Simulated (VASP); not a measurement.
# LuPb2 (I4/mmm) in VASP: a series of runs

The runs below take LuPb2 through electric field gradients, with PBEsol.

Program: VASP 6.6.1. These are calculated values, not measurements. Logs are shortened: lines on timing, memory, paths and dates and some standing lists are left out, and cuts for length are marked.

## 1. The cell of the first run

The structure is tetragonal, space group I4/mmm (No. 139). The conventional cell has a = 3.681 Å, b = 3.681 Å, c = 13.032 Å, α = 90.00°, β = 90.00°, γ = 90.00°. Within 4.5 Å of Lu (site symmetry 4/mmm) lie 10 Pb at 3.39 to 4.34 Å and 4 Lu at 3.68 Å. Within 4.4 Å of Pb (site symmetry 4mm) lie 9 Pb at 3.38 to 4.35 Å and 5 Lu at 3.39 to 4.34 Å.

## 2. Electric field gradients, PBEsol (29.43 Å³/atom)

INCAR

```
SYSTEM = LuPb2
PREC     = Accurate       ! precision mode
ENCUT    = 520            ! plane-wave cutoff, eV
EDIFF    = 1E-8           ! SCF threshold, eV
ISMEAR   = -1             ! smearing method
SIGMA    = 0.05           ! smearing width, eV
LREAL    = .False.        ! projectors in reciprocal space
LASPH    = .True.         ! aspherical terms in the spheres
NELM     = 80             ! most SCF steps
ALGO     = Normal         ! electronic algorithm
ISIF     = 2              ! what is computed and relaxed
LWAVE    = .False.        ! write WAVECAR
LCHARG   = .False.        ! write CHGCAR
GGA      = PS             ! functional
LEFG     = .True.       
NBANDS   = 34             ! bands
```

KPOINTS

```
regular mesh
0
Gamma
  12 12 12
  0 0 0
```

POSCAR

```
LuPb2
1.0
   -1.8406130481      1.8406130481      6.5159718278
    1.8406130481     -1.8406130481      6.5159718278
    1.8406130481      1.8406130481     -6.5159718278
Lu Pb
1 2
Direct
    0.0000000000      0.0000000000      0.0000000000
    0.3330000000      0.3330000000      0.0000000000
    0.6670000000      0.6670000000      0.0000000000
```

Potentials or basis: VASP PAW PBE potentials, release 64 (Lu, Pb_d).

Command:

```console
> cat potpaw_PBE.64/Lu/POTCAR potpaw_PBE.64/Pb_d/POTCAR > POTCAR
> mpirun -np 1 vasp_std > vasp.out
```

OUTCAR:

```text
SYSTEM = LuPb2
   PREC = Accurate
   ENCUT = 520
   EDIFF = 1E-8
   ISMEAR = -1
   LREAL = .False.
   LASPH = .True.
   NELM = 80
   ISIF = 2
   GGA = PS

 ion  position               nearest neighbor table
   1  0.000  0.000  0.000-   3 3.39   3 3.39   3 3.39   2 3.39   3 3.39   2 3.39   2 3.39   2 3.39

   2  0.333  0.333  0.000-   3 3.38   3 3.38   3 3.38   3 3.38   1 3.39   1 3.39   1 3.39   1 3.39

   3  0.667  0.667  0.000-   2 3.38   2 3.38   2 3.38   2 3.38   1 3.39   1 3.39   1 3.39   1 3.39

  LATTYP: Found a body centered tetragonal cell.
 ALAT       =     3.6812260962
 C/A-ratio  =     3.5401095491

  Lattice vectors:

 A1 = (  -1.8406130481,   1.8406130481,   6.5159718278)
 A2 = (   1.8406130481,  -1.8406130481,   6.5159718278)
 A3 = (   1.8406130481,   1.8406130481,  -6.5159718278)

Analysis of symmetry for initial positions (statically):
=====================================================================
 Subroutine PRICEL returns:
 Original cell was already a primitive cell.

 Routine SETGRP: Setting up the symmetry group for a
 body centered tetragonal supercell.

 Subroutine GETGRP returns: Found 16 space group operations
 (whereof 16 operations were pure point group operations)
 out of a pool of 16 trial point group operations.

The static configuration has the point symmetry D_4h.

Analysis of symmetry for dynamics (positions and initial velocities):
=====================================================================
 Subroutine PRICEL returns:
 Original cell was already a primitive cell.

 Routine SETGRP: Setting up the symmetry group for a
 body centered tetragonal supercell.

 Subroutine GETGRP returns: Found 16 space group operations
 (whereof 16 operations were pure point group operations)
 out of a pool of 16 trial point group operations.

The dynamic configuration has the point symmetry D_4h.

 Subroutine INISYM returns: Found 16 space group operations
 (whereof 16 operations are pure point group operations),
 and found     1 'primitive' translations

----------------------------------------------------------------------------------------

                                     Primitive cell

  volume of cell :      88.3007

  direct lattice vectors                    reciprocal lattice vectors
    -1.840613048  1.840613048  6.515971828     0.000000000  0.271648623  0.076734525
     1.840613048 -1.840613048  6.515971828     0.271648623  0.000000000  0.076734525
     1.840613048  1.840613048 -6.515971828     0.271648623  0.271648623  0.000000000

  length of vectors
     7.016665992  7.016665992  7.016665992     0.282278518  0.282278518  0.384169167

  position of ions in fractional coordinates (direct lattice)
     0.000000000  0.000000000  0.000000000
     0.333000000  0.333000000  0.000000000
     0.667000000  0.667000000  0.000000000

  ion indices of the primitive-cell ions
   primitive index   ion index
                 1           1
                 2           2
                 3           3

----------------------------------------------------------------------------------------

 KPOINTS: regular mesh

Automatic generation of k-mesh.
 Grid dimensions read from file:
 generate k-points for:   12   12   12

 Generating k-lattice:

  Cartesian coordinates                     Fractional coordinates (reciprocal lattice)
     0.000000000  0.022637385  0.006394544     0.083333333 -0.000000000  0.000000000
     0.022637385  0.000000000  0.006394544    -0.000000000  0.083333333  0.000000000
     0.022637385  0.022637385  0.000000000     0.000000000  0.000000000  0.083333333

  Length of vectors
     0.023523210  0.023523210  0.032014097

  Shift w.r.t. Gamma in fractional coordinates (k-lattice)
     0.000000000  0.000000000  0.000000000

 Subroutine IBZKPT returns following result:
 ===========================================

 Found    163 irreducible k-points:

 Following reciprocal coordinates:
            Coordinates               Weight
  0.000000  0.000000  0.000000      1.000000
  0.083333 -0.000000  0.000000      8.000000
  0.166667 -0.000000  0.000000      8.000000
  0.250000 -0.000000  0.000000      8.000000
  0.333333 -0.000000  0.000000      8.000000
  0.416667 -0.000000  0.000000      8.000000
[... 16 lines left out ...]
  0.500000  0.166667  0.000000     16.000000
 -0.416667  0.166667 -0.000000     16.000000
 [... further k-points ...]
   k-points           NKPTS =    163   k-points in BZ     NKDIM =    163   number of bands    NBANDS=     34
   number of dos      NEDOS =    301   number of ions     NIONS =      3
   total plane-waves  NPLWV = 157464
   dimension x,y,z NGX =    54 NGY =   54 NGZ =   54
   dimension x,y,z NGXF=   108 NGYF=  108 NGZF=  108
   ions per type =               1   2
   NGX,Y,Z   is equivalent  to a cutoff of  12.79, 12.79, 12.79 a.u.
   NGXF,Y,Z  is equivalent  to a cutoff of  25.59, 25.59, 25.59 a.u.
 SYSTEM =  LuPb2
   PREC   = accura    normal or accurate (medium, high low for compatibility)
   ISTART =      0    job   : 0-new  1-cont  2-samecut
   ICHARG =      2    charge: 1-file 2-atom 10-const
   ISPIN  =      1    spin polarized calculation?
   LNONCOLLINEAR =      F non collinear calculations
   LSORBIT =      F    spin-orbit coupling
   LASPH  =      T    aspherical Exc in radial PAW
   ENCUT  =  520.0 eV  38.22 Ry    6.18 a.u.  13.05 13.05 13.05*2*pi/ulx,y,z
   NELM   =     80;   NELMIN=  2; NELMDL= -5     # of ELM steps
   EDIFF  = 0.1E-07   stopping-criterion for ELM
   LREAL  =      F    real-space projection
   EDIFFG = 0.1E-06   stopping-criterion for IOM
   NSW    =      0    number of steps for IOM
   IBRION =     -1    ionic relax: 0-MD 1-quasi-New 2-CG
   NFREE  =      0    steps in history (QN), initial steepest desc. (CG)
   ISIF   =      2    stress and relaxation
   ISYM   =      2    0-nonsym 1-usesym 2-fastsym
   POTIM  = 0.5000    time-step for ionic-motion
   TEBEG  =    0.0;   TEEND  =   0.0 temperature during run
   PSTRESS=    0.0 pullay stress
   NELECT =      53.0000    total number of electrons
   NUPDOWN=      -1.0000    fix difference up-down
   EMIN   =  10.00;   EMAX   =-10.00  energy-range for DOS
   EFERMI =   0.00;   METHOD = LEGACY
   ISMEAR =    -1;   SIGMA  =   0.05  broadening in eV -4-tet -1-fermi 0-gaus
   EFERMI_NEDOS =   21; number of points for ismear=-14 and -15
   IALGO  =     38    algorithm
   IMIX   =      4    mixing-type and parameters
     AMIX     =   0.40;   BMIX     =  1.00
     AMIX_MAG =   1.60;   BMIX_MAG =  1.00
  volume/ion in A,a.u.               =      29.43       198.63
  Fermi-wavevector in a.u.,A,eV,Ry     =   1.380952  2.609622 25.946714  1.907030
  Thomas-Fermi vector in A             =   2.505782
   LORBIT       =      0    0 simple, 1 ext, 2 COOP (PROOUT), +10 PAW based schemes
   GGA     = PS    functional components
   LHFCALC =     F    Hartree Fock is set to
   AEXX    =    0.0000 exact exchange contribution
   IVDW    =     0    specifies the selected vdW correction
   LEPSILON=     F    determine dielectric tensor
   LRPA    =     F    only Hartree local field effects (RPA)
 non-spin polarized calculation
  energy-cutoff  :      520.00
  volume of cell :       88.30
 maximum number of plane-waves:      2397
 NGX is ok and might be reduce to    54
   NGX = 27   NGY = 27   NGZ = 27

 number of electron      53.0000009 magnetization

 Free energy of the ion-electron system (eV)
  ---------------------------------------------------
  ext. energy  EPLUGINS =         0.00000000
  ---------------------------------------------------
  free energy    TOTEN  =       -13.27277515 eV

  energy without entropy =      -13.25167001  energy(sigma->0) =      -13.26222258

 E-fermi :   5.7144     XC(G=0): -10.5669

 val. band max:        5.7122738993   @ k =   0.1667   0.0833   0.0000
 cond. band min:       5.7205009309   @ k =  -0.2500  -0.3333   0.0833
 fundamental gap:      0.0082270315
 Fermi energy:         5.7144020158

 k-point     1 :       0.0000    0.0000    0.0000
  band No.  band energies     occupation
      1     -51.2688      2.00000
      2     -21.9866      2.00000
      3     -21.7980      2.00000
      4     -21.7980      2.00000
      5     -11.1566      2.00000
      6     -11.0701      2.00000
[... 26 lines left out ...]
     33      10.5195      0.00000
     34      10.5711      0.00000
[... 820 lines left out ...]
      4     -21.8207      2.00000
      5     -11.1076      2.00000
      6     -11.1025      2.00000
[... 26 lines left out ...]
     33      10.4305      0.00000
     34      10.9892      0.00000

 [... further k-points ...]

------------------------ aborting loop because EDIFF is reached ----------------------------------------

  FORCE on cell =-STRESS in cart. coord.  units (eV):
  Direction    XX          YY          ZZ          XY          YZ          ZX
  --------------------------------------------------------------------------------------
  -------------------------------------------------------------------------------------
  Total       -1.4201596     -1.4201596     -2.0373643      0.0000000     -0.0000000      0.0000000
  in kB      -25.7681682    -25.7681682    -36.9670759      0.0000000     -0.0000000      0.0000000
  external PRESSURE =     -29.5011374 kB  Pullay stress =       0.0000000 kB

 VOLUME and BASIS-vectors are now :
 -----------------------------------------------------------------------------
  energy-cutoff  :      520.00
  volume of cell :       88.30
      direct lattice vectors                 reciprocal lattice vectors
    -1.840613048  1.840613048  6.515971828     0.000000000  0.271648623  0.076734525
     1.840613048 -1.840613048  6.515971828     0.271648623  0.000000000  0.076734525
     1.840613048  1.840613048 -6.515971828     0.271648623  0.271648623  0.000000000

 POSITION                                       TOTAL-FORCE (eV/Angst)
 -----------------------------------------------------------------------------------
      0.00000      0.00000      0.00000         0.000000      0.000000      0.000000
      0.00000      0.00000      4.33964        -0.000000     -0.000000      0.359311
      0.00000      0.00000      8.69231         0.000000      0.000000     -0.359311
 -----------------------------------------------------------------------------------
    total drift:                                0.000000     -0.000000      0.000000

  FREE ENERGIE OF THE ION-ELECTRON SYSTEM (eV)
  ---------------------------------------------------
  free  energy   TOTEN  =       -13.2727751536 eV

  energy  without entropy=      -13.2516700061  energy(sigma->0) =      -13.26222258

 Electric field gradients (V/A^2)
---------------------------------------------------------------------
 ion       V_xx      V_yy      V_zz      V_xy      V_xz      V_yz
---------------------------------------------------------------------
   1     -42.656   -42.656    85.311     0.001     0.001     0.001
   2      40.127    40.127   -80.254     0.001     0.001     0.001
   3      40.127    40.127   -80.254     0.001     0.001     0.001
---------------------------------------------------------------------

 Electric field gradients after diagonalization (V/A^2)
 (convention: |V_zz| > |V_xx| > |V_yy|)
----------------------------------------------------------------------
 ion       V_xx      V_yy      V_zz     asymmetry (V_yy - V_xx)/ V_zz
----------------------------------------------------------------------
   1     -42.657   -42.654    85.311       0.000
   2      40.128    40.126   -80.254       0.000
   3      40.128    40.126   -80.254       0.000
----------------------------------------------------------------------

           NMR quadrupolar parameters

 Cq : quadrupolar parameter    Cq=e*Q*V_zz/h
 eta: asymmetry parameters     (V_yy - V_xx)/ V_zz
 Q  : nuclear electric quadrupole moment in mb (millibarn)
----------------------------------------------------------------------
 ion       Cq(MHz)       eta       Q (mb)
----------------------------------------------------------------------
   1       0.206       0.000       1.000
   2      -0.194       0.000       1.000
   3      -0.194       0.000       1.000
----------------------------------------------------------------------
```

Run time: 50 min. Hardware: 1 thread of Intel Xeon 8259CL, shared host; peak memory 0.73 GiB.

Results:

```yaml
Free_energy: -13.2728 eV
Pressure: -3.0 GPa
Largest_force: 0.359 eV/Å
Band_gap_on_the_k_mesh: zero (an odd number of electrons rules out a gap without spin polarisation)
Largest_electric_field_gradient_by_atom: Lu +85.3; Pb -80.3 V/Å²
```

Forces on the atoms (eV/Å):
```
Lu   0.000  0.000  0.000
Pb   0.000  0.000  0.359
Pb   0.000  0.000 -0.359
```

Stress tensor (GPa, compression positive):
```
-2.58  0.00  0.00
 0.00 -2.58  0.00
 0.00  0.00 -3.70
```

Levels at points of the mesh, in eV from the Fermi level:
```
           k point  band 24  band 25  band 26  band 27  band 28  band 29
(0.00, 0.00, 0.00)    -4.46     0.06     0.84     0.84     1.75     2.58
(0.50, 0.00, 0.00)    -4.02    -3.24    -0.72     0.47     1.32     1.63
(0.50, 0.50, 0.00)    -3.21    -2.91    -1.54    -1.25    -0.54     0.97
(0.50, 0.50, 0.50)    -1.66    -0.92     0.05     1.45     1.67     1.67
```

Electric field gradients, principal values (V/Å²):
| atom | least | middle | greatest (by size) |
| --- | --- | --- | --- |
| 1 Lu | -42.654 | -42.657 | 85.311 |
| 2 Pb | 40.126 | 40.128 | -80.254 |
| 3 Pb | 40.126 | 40.128 | -80.254 |

Caveat: without QUAD_EFG the Cq values of the log hold for a quadrupole moment of 1 mb, not for the nuclei; the PAW data sets were made with another functional, which shifts forces and pressure a little; spin-orbit coupling is left out, which moves the levels of the heavy elements.

(Continued in part 2 of 3.)
